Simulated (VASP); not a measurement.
# A VASP study of LaAsRuO (AM05): structure first, properties next, part 8 of 8

Aim: relax LaAsRuO, then compute properties on the relaxed cell. The start is a computed cell from the Materials Project.

VASP 6.6.1; AM05, no spin polarisation; plane waves and PAW (La, As, Ru_pv, O).

Still holding for the runs below: This run has no spin polarisation, although Ru can carry a moment. The k-mesh is coarse for a metal.

So far. Step 13 (Volume scan with AM05 (run 6)): The pressure falls from -1.78 to -3.40 GPa. Step 13 (Volume scan with AM05 (run 6)): The run ends at a pressure of -3.40 GPa, with forces up to 0.27 eV/Å.

### Step 14. Volume scan with AM05 (run 7)

A prediction first. A parabola through the 6 pressures of evenly scaled cells so far, P = -0.01 -93.3 t +183 t² GPa with t = ln(V/V₁) and V₁ the volume at scale 1, gives -4.83 GPa at t = +0.0583.

File INCAR:

```
SYSTEM = LaAsRuO
PREC = Accurate
ENCUT = 520
EDIFF = 1E-06
NELM = 100
ISMEAR = 0
SIGMA = 0.05
LREAL = .FALSE.
ALGO = Normal
GGA = AM
NBANDS = 44
LASPH = .TRUE.
LORBIT = 11
LWAVE = .FALSE.
LCHARG = .FALSE.
KPAR = 4
ISIF = 2
```

File POSCAR:

```
LaAsRuO
1.0
    4.2041873787      0.0000000000      0.0000000000
    0.0000000000      4.2041873787      0.0000000000
    0.0000000000      0.0000000000      9.0349752202
La As Ru O
2 2 2 2
Direct
    0.0000000000      0.5000000000      0.7899150141
    0.5000000000      0.0000000000      0.2100849859
    0.0000000000      0.5000000000      0.4394266647
    0.5000000000      0.0000000000      0.5605733353
    0.0000000000      0.0000000000      0.0000000000
    0.5000000000      0.5000000000      0.0000000000
    0.0000000000      0.0000000000      0.5000000000
    0.5000000000      0.5000000000      0.5000000000
```

File KPOINTS:

```
Automatic mesh
0
Gamma
5 5 3
0 0 0
```

The projector-augmented-wave data sets are La, As, Ru_pv and O (PBE family, release 64).

Run with:

```sh
mpirun -np 4 vasp_std
```

Output:

```text
[... set-up lines as in an earlier step ...]
 entering main loop
       N       E                     dE             d eps       ncg     rms          rms(c)
DAV:   1     0.100778833103E+04    0.10078E+04   -0.30695E+04  1104   0.230E+03
DAV:   2     0.152412135948E+03   -0.85538E+03   -0.83024E+03  1192   0.502E+02
DAV:   3    -0.146941513634E+02   -0.16711E+03   -0.16195E+03  1568   0.243E+02
DAV:   4    -0.505527691726E+02   -0.35859E+02   -0.34730E+02  1932   0.742E+01
[...]
DAV:  14    -0.506953184530E+02   -0.17887E-04   -0.57174E-05  2024   0.427E-02    0.131E-02
DAV:  15    -0.506953237960E+02   -0.53430E-05   -0.17354E-05  1752   0.209E-02    0.532E-03
DAV:  16    -0.506953243440E+02   -0.54795E-06   -0.33355E-06  1336   0.125E-02
   1 F= -.50695324E+02 E0= -.50690967E+02  d E =-.871527E-02
```

The job ended after 27 s (4 MPI ranks of AMD EPYC 9R45, shared host; peak memory 1.1 GiB).

Parts of OUTCAR (step 14):

```text
  Total       -5.6157726     -5.6157726     -3.3210950      0.0000000     -0.0000000      0.0000000
  in kB      -56.3415778    -56.3415778    -33.3196777      0.0000000     -0.0000000      0.0000000
  external PRESSURE =     -48.6676111 kB  Pullay stress =       0.0000000 kB

 POSITION                                       TOTAL-FORCE (eV/Angst)
 -----------------------------------------------------------------------------------
      0.00000      2.10209      7.13686         0.000000      0.000000      0.086327
      2.10209      0.00000      1.89811         0.000000     -0.000000     -0.086327
      0.00000      2.10209      3.97021         0.000000      0.000000      0.388224
      2.10209      0.00000      5.06477         0.000000     -0.000000     -0.388224
      0.00000      0.00000      0.00000         0.000000      0.000000      0.000000
      2.10209      2.10209      0.00000        -0.000000     -0.000000      0.000000
      0.00000      0.00000      4.51749         0.000000     -0.000000      0.000000
      2.10209      2.10209      4.51749         0.000000     -0.000000      0.000000
 -----------------------------------------------------------------------------------
    total drift:                                0.000000     -0.000000     -0.000000

  FREE ENERGIE OF THE ION-ELECTRON SYSTEM (eV)
  ---------------------------------------------------
  free  energy   TOTEN  =       -50.6953243440 eV

  energy  without entropy=      -50.6866090709  energy(sigma->0) =      -50.69096671

[... 1 part as in an earlier step ...]

[... 2 further parts left out ...]
[key lines of the parts left out:]
E-fermi :   7.1862
```

The pressure falls from -3.40 to -4.87 GPa. The parabola predicted -4.83 GPa, +0.04 GPa off.

### Step 15. The series together

Times are for 4 MPI ranks of AMD EPYC 9R45, shared host. The series side by side:

| no. | volume scale | energy above the lowest point (meV/atom) | pressure (GPa) | time | memory (GiB) |
| --- | --- | --- | --- | --- | --- |
| 1 | 0.94 | 22.22 | 6.467 | 24 s | 1.1 |
| 2 | 0.96 | 9.69 | 4.090 | 24 s | 1.1 |
| 3 | 0.98 | 2.5 | 1.935 | 25 s | 1.1 |
| 4 | 1 | 0 | -0.004766 | 28 s | 1.1 |
| 5 | 1.02 | 1.82 | -1.780 | 28 s | 1.2 |
| 6 | 1.04 | 7.6 | -3.402 | 28 s | 1.1 |
| 7 | 1.06 | 17.1 | -4.867 | 27 s | 1.1 |

### Step 16. Fit for AM05

This step: Birch-Murnaghan fit, AM05; plane waves and PAW (VASP 6.6.1).

This step runs nothing: it gathers the runs above.

Numbers from this step:

| Property | Result |
| --- | --- |
| pressure derivative of the bulk modulus | 3.505 |
| r.m.s. error of the fit | 2.49e-5 eV/atom |
| minimum inside the sampled range | yes |
| bulk modulus | 91.96 GPa |
| equilibrium volume of the fit | 18.85 Å³/atom |

Table of energy above the fitted minimum by volume:

| volume (Å³/atom) | energy above the fitted minimum (eV/atom) |
| --- | --- |
| 17.702 | 0.0222 |
| 18.079 | 0.00972 |
| 18.455 | 0.00253 |
| 18.832 | 3.2e-5 |
| 19.209 | 0.00185 |
| 19.585 | 0.00764 |
| 19.962 | 0.0171 |

The fitted volume lies +0.12 % from the relaxed one. At a finite cutoff and mesh the minimum of the energy and the zero of the stress don't quite coincide, and the relaxation stops at a threshold. The atoms bear forces along the scan, since they were held; freeing them would lower the modulus.

### Step 17. Summary of results

```
relaxed volume                            : 18.83 Å³/atom
relaxed conventional cell a, b, c         : 4.123, 4.123, 8.861 Å
space group after relaxing, within 0.02 Å : P4/nmm (No. 129)
band gap                                  : none, a metal
DOS at the Fermi level                    : 7.60 states/eV/cell
highest zone-centre mode                  : 263 cm⁻¹
imaginary zone-centre modes               : 9, down to 305i cm⁻¹
bulk modulus from the fit                 : 92.0 GPa
volume from the fit                       : 18.9 Å³/atom
```

What this shows: With AM05, LaAsRuO relaxes to 18.83 Å³/atom in space group P4/nmm (held by the symmetry of the run), comes out as a metal and has a bulk modulus of 92.0 GPa at fixed shape and positions, an upper bound. Bands along the symmetry lines (AM05): Of the bands kept, 4 cross the Fermi level on this path. Vibrations at Γ (AM05): The highest mode in this list at Γ, 263.5 cm⁻¹, is mostly motion of O (72 % of the kinetic energy). 9 modes are imaginary, down to 305.5i cm⁻¹: the energy falls along them. Spin-orbit coupling is left out, and with elements this heavy it would split and shift bands near the Fermi level. The k-sampling is coarse for a metal, so the Fermi level, pressures and the shape of the cell carry errors. Magnetism was not tested. Imaginary modes at Γ mean that the cell would distort to a lower symmetry. No search among competing phases was made, and a listed structure need not be the one stable at ambient conditions. All values are for a static lattice at zero temperature.

[Lines on the potential files, build, host, timing and source positions are cut from VASP's logs without a mark.]

[Logs are printed without paths, hosts, clocks, repeated set-up lines and the standing remarks that a program may print on its own settings, such as how far it seeks lower states.]

[Hosts, paths, dates, database ids (printed as entryN), source tags and the programs' standing remarks are cut or masked in the printed files.]

[A measured line is paired with the nearest computed mode of its activity, which favours agreement.]

[In band tables of VASP the shares of atoms and orbitals are scaled to a sum of 1 inside the atoms' spheres.]
